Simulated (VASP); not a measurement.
# ScF3 (Pm-3m) in VASP: a series of runs, part 2 of 2

VASP 6.6.1. Earlier steps stand in the parts before.

## (4) Relaxation of cell and atoms, r2SCAN

This run uses another cell than the first one, of 16.15 Å³/atom.

POSCAR

```
ScF3
1.0
    4.0124500000      0.0000000000      0.0000000000
    0.0000000000      4.0124500000      0.0000000000
    0.0000000000      0.0000000000      4.0124500000
Sc F
1 3
Direct
    0.0000000000      0.0000000000      0.0000000000
    0.5000000000      0.0000000000      0.0000000000
    0.0000000000      0.5000000000      0.0000000000
    0.0000000000      0.0000000000      0.5000000000
```

INCAR.step1

```
PREC = Accurate
ENCUT = 600
ISMEAR = -1
SIGMA = 0.02
LREAL = F
LASPH = T
NELM = 60
GGA = PE
ALGO = Normal
EDIFF = 1E-4
LWAVE = T
LCHARG = F
```

INCAR.step2

```
PREC = Accurate
ENCUT = 600
EDIFF = 1E-6
ISMEAR = -1
SIGMA = 0.02
LREAL = F
LASPH = T
NELM = 60
ALGO = Normal
ISIF = 3
LWAVE = F
LCHARG = F
METAGGA = R2SCAN
LMIXTAU = T
IBRION = 2
NSW = 80
EDIFFG = -0.01
ISTART = 1
```

KPOINTS

```
regular mesh
0
Gamma
  6 6 6
```

Potentials or basis: VASP PAW PBE potentials, release 64 (Sc_sv, F).

Started as:

```
$ cat potpaw_PBE.64/Sc_sv/POTCAR potpaw_PBE.64/F/POTCAR > POTCAR
$ cp INCAR.step1 INCAR
$ mpirun -np 1 vasp_std > vasp.out
$ cp INCAR.step2 INCAR
$ mpirun -np 1 vasp_std > vasp.out
```

OUTCAR:

```text
PREC = Accurate
   ENCUT = 600
   EDIFF = 1E-6
   ISMEAR = -1
   LREAL = F
   LASPH = T
   NELM = 60
   ISIF = 3
   METAGGA = R2SCAN
   IBRION = 2
   NSW = 80
   EDIFFG = -0.01
   ISTART = 1

 ion  position               nearest neighbor table
   1  0.000  0.000  0.000-   2 2.01   3 2.01   4 2.01   4 2.01   3 2.01   2 2.01
   2  0.500  0.000  0.000-   1 2.01   1 2.01
   3  0.000  0.500  0.000-   1 2.01   1 2.01
   4  0.000  0.000  0.500-   1 2.01   1 2.01

  LATTYP: Found a simple cubic cell.
 ALAT       =     4.0124500000

  Lattice vectors:

 A1 = (   4.0124500000,   0.0000000000,   0.0000000000)
 A2 = (   0.0000000000,   4.0124500000,   0.0000000000)
 A3 = (   0.0000000000,   0.0000000000,   4.0124500000)

Analysis of symmetry for initial positions (statically):
=====================================================================
 Subroutine PRICEL returns:
 Original cell was already a primitive cell.

 Routine SETGRP: Setting up the symmetry group for a
 simple cubic supercell.

 Subroutine GETGRP returns: Found 48 space group operations
 (whereof 48 operations were pure point group operations)
 out of a pool of 48 trial point group operations.

The static configuration has the point symmetry O_h .

Analysis of symmetry for dynamics (positions and initial velocities):
=====================================================================
 Subroutine PRICEL returns:
 Original cell was already a primitive cell.

 Routine SETGRP: Setting up the symmetry group for a
 simple cubic supercell.

 Subroutine GETGRP returns: Found 48 space group operations
 (whereof 48 operations were pure point group operations)
 out of a pool of 48 trial point group operations.

The dynamic configuration has the point symmetry O_h .

 Subroutine INISYM returns: Found 48 space group operations
 (whereof 48 operations are pure point group operations),
 and found     1 'primitive' translations

[... 100 lines left out ...]
   ISYM   =      2    0-nonsym 1-usesym 2-fastsym
   POTIM  = 0.5000    time-step for ionic-motion
   TEBEG  =    0.0;   TEEND  =   0.0 temperature during run
   PSTRESS=    0.0 pullay stress
   NELECT =      32.0000    total number of electrons
   NUPDOWN=      -1.0000    fix difference up-down
   EMIN   =  10.00;   EMAX   =-10.00  energy-range for DOS
   EFERMI =   0.00;   METHOD = LEGACY
   ISMEAR =    -1;   SIGMA  =   0.02  broadening in eV -4-tet -1-fermi 0-gaus
   EFERMI_NEDOS =   21; number of points for ismear=-14 and -15
   IALGO  =     38    algorithm
   IMIX   =      4    mixing-type and parameters
     AMIX     =   0.40;   BMIX     =  1.00
     AMIX_MAG =   1.60;   BMIX_MAG =  1.00
  volume/ion in A,a.u.               =      16.15       108.98
  Fermi-wavevector in a.u.,A,eV,Ry     =   1.295334  2.447827 22.829091  1.677891
  Thomas-Fermi vector in A             =   2.426861
   LORBIT       =      0    0 simple, 1 ext, 2 COOP (PROOUT), +10 PAW based schemes
   METAGGA = R2SCAN    functional components
   LHFCALC =     F    Hartree Fock is set to
   AEXX    =    0.0000 exact exchange contribution
   IVDW    =     0    specifies the selected vdW correction
   LEPSILON=     F    determine dielectric tensor
   LRPA    =     F    only Hartree local field effects (RPA)
 conjugate gradient relaxation of ions
 non-spin polarized calculation
  energy-cutoff  :      600.00
  volume of cell :       64.60
 maximum number of plane-waves:      2178
   NGX = 17   NGY = 17   NGZ = 17

--------------------------------------- Ionic step        1  -------------------------------------------

 number of electron      32.0000035 magnetization

 Free energy of the ion-electron system (eV)
  ---------------------------------------------------
  ext. energy  EPLUGINS =         0.00000000
  ---------------------------------------------------
  free energy    TOTEN  =       -37.62726085 eV

  energy without entropy =      -37.62726085  energy(sigma->0) =      -37.62726085

------------------------ aborting loop because EDIFF is reached ----------------------------------------

  FORCE on cell =-STRESS in cart. coord.  units (eV):
  Direction    XX          YY          ZZ          XY          YZ          ZX
  --------------------------------------------------------------------------------------
  -------------------------------------------------------------------------------------
  Total        0.8628409      0.8628409      0.8628409     -0.0000000      0.0000000      0.0000000
  in kB       21.3999317     21.3999317     21.3999317     -0.0000000      0.0000000      0.0000000
  external PRESSURE =      21.3999317 kB  Pullay stress =       0.0000000 kB
[... 63 lines left out ...]
--------------------------------------- Ionic step        3  -------------------------------------------

 number of electron      32.0000048 magnetization

 Free energy of the ion-electron system (eV)
  ---------------------------------------------------
  ext. energy  EPLUGINS =         0.00000000
  ---------------------------------------------------
  free energy    TOTEN  =       -37.63634017 eV

  energy without entropy =      -37.63634017  energy(sigma->0) =      -37.63634017

 E-fermi :  -3.7419     XC(G=0):  -8.5554

 val. band max:       -4.1683840802   @ k =   0.5000   0.5000   0.5000
 cond. band min:       2.8049445259   @ k =   0.0000   0.0000   0.0000
 fundamental gap:      6.9733286061
 Fermi energy:        -3.7418631226

 k-point     1 :       0.0000    0.0000    0.0000
  band No.  band energies     occupation
      1     -51.8586      2.00000
      2     -29.5384      2.00000
      3     -29.5384      2.00000
      4     -29.5384      2.00000
      5     -25.3250      2.00000
      6     -25.0773      2.00000
[... 480 lines left out ...]
  FREE ENERGIE OF THE ION-ELECTRON SYSTEM (eV)
  ---------------------------------------------------
  free  energy   TOTEN  =       -37.6363401749 eV

  energy  without entropy=      -37.6363401748  energy(sigma->0) =      -37.63634017

 reached required accuracy - stopping structural energy minimisation
```

It took 2 min on 1 thread of Intel Xeon Platinum 8488C (Sapphire Rapids), shared host; peak memory 0.21 GiB.

Results:

```yaml
Free_energy: -37.6363 eV
Relaxed_volume: 16.49 Å³/atom
Relaxed_cell: a = 4.041 Å, b = 4.041 Å, c = 4.041 Å, α = 90.00°, β = 90.00°, γ = 90.00°
Space_group_after_relaxing_to_0.1_Å: Pm-3m (No. 221)
Energy_gained_by_relaxing: 2.3 meV/atom
Ionic_steps: 3
Pressure_after_relaxing: 0.0 GPa
Band_gap_on_the_k_mesh: 6.97 eV (least direct gap 7.49 eV)
```

Step by step:
```csv
step,energy change (eV),largest force (eV/Å),pressure (GPa),volume (Å³)
1,0.0000,0.0000,2.14,64.60
2,-0.0071,0.0000,-0.97,66.64
3,-0.0091,0.0000,-0.01,65.98
```

Final structure:
```yaml
crystal:
  lattice:
    - [4.04080, 0.00000, 0.00000]
    - [0.00000, 4.04080, 0.00000]
    - [0.00000, 0.00000, 4.04080]
  atoms:
    - { symbol: Sc, position: [0.00000, 0.00000, 0.00000] }
    - { symbol: F, position: [0.50000, 0.00000, 0.00000] }
    - { symbol: F, position: [0.00000, 0.50000, 0.00000] }
    - { symbol: F, position: [0.00000, 0.00000, 0.50000] }
```

Caveat: the PAW data sets were made with another functional, which shifts forces and pressure a little. Zero-point motion and thermal expansion aren't in these numbers.

## (5) The runs side by side

| task | cell | k mesh | cutoff (eV) | gap on the mesh (eV) | pressure (GPa) |
| --- | --- | --- | --- | --- | --- |
| single point | a = 4.086 Å, 4 atoms | 8 × 8 × 8 | 520 | 6.78 | -3.0 |
| single point | a = 4.112 Å, 4 atoms | 8 × 8 × 8 | 520 | 6.67 | -4.6 |
| relaxation of cell and atoms | relaxed from a = 4.012 Å, 4 atoms | 6 × 6 × 6 | 600 | 6.97 | 0.0 |

Alike in all rows: level r2SCAN; potentials or basis VASP PAW PBE potentials, release 64 (Sc_sv, F); no spin polarisation; smearing fermi-dirac 0.02 eV.

Caveats: the PAW data sets were made with another functional, which shifts forces and pressure a little; the cell stands under tension (at least some runs).

Absolute energies hang on the potentials; compare differences alone.
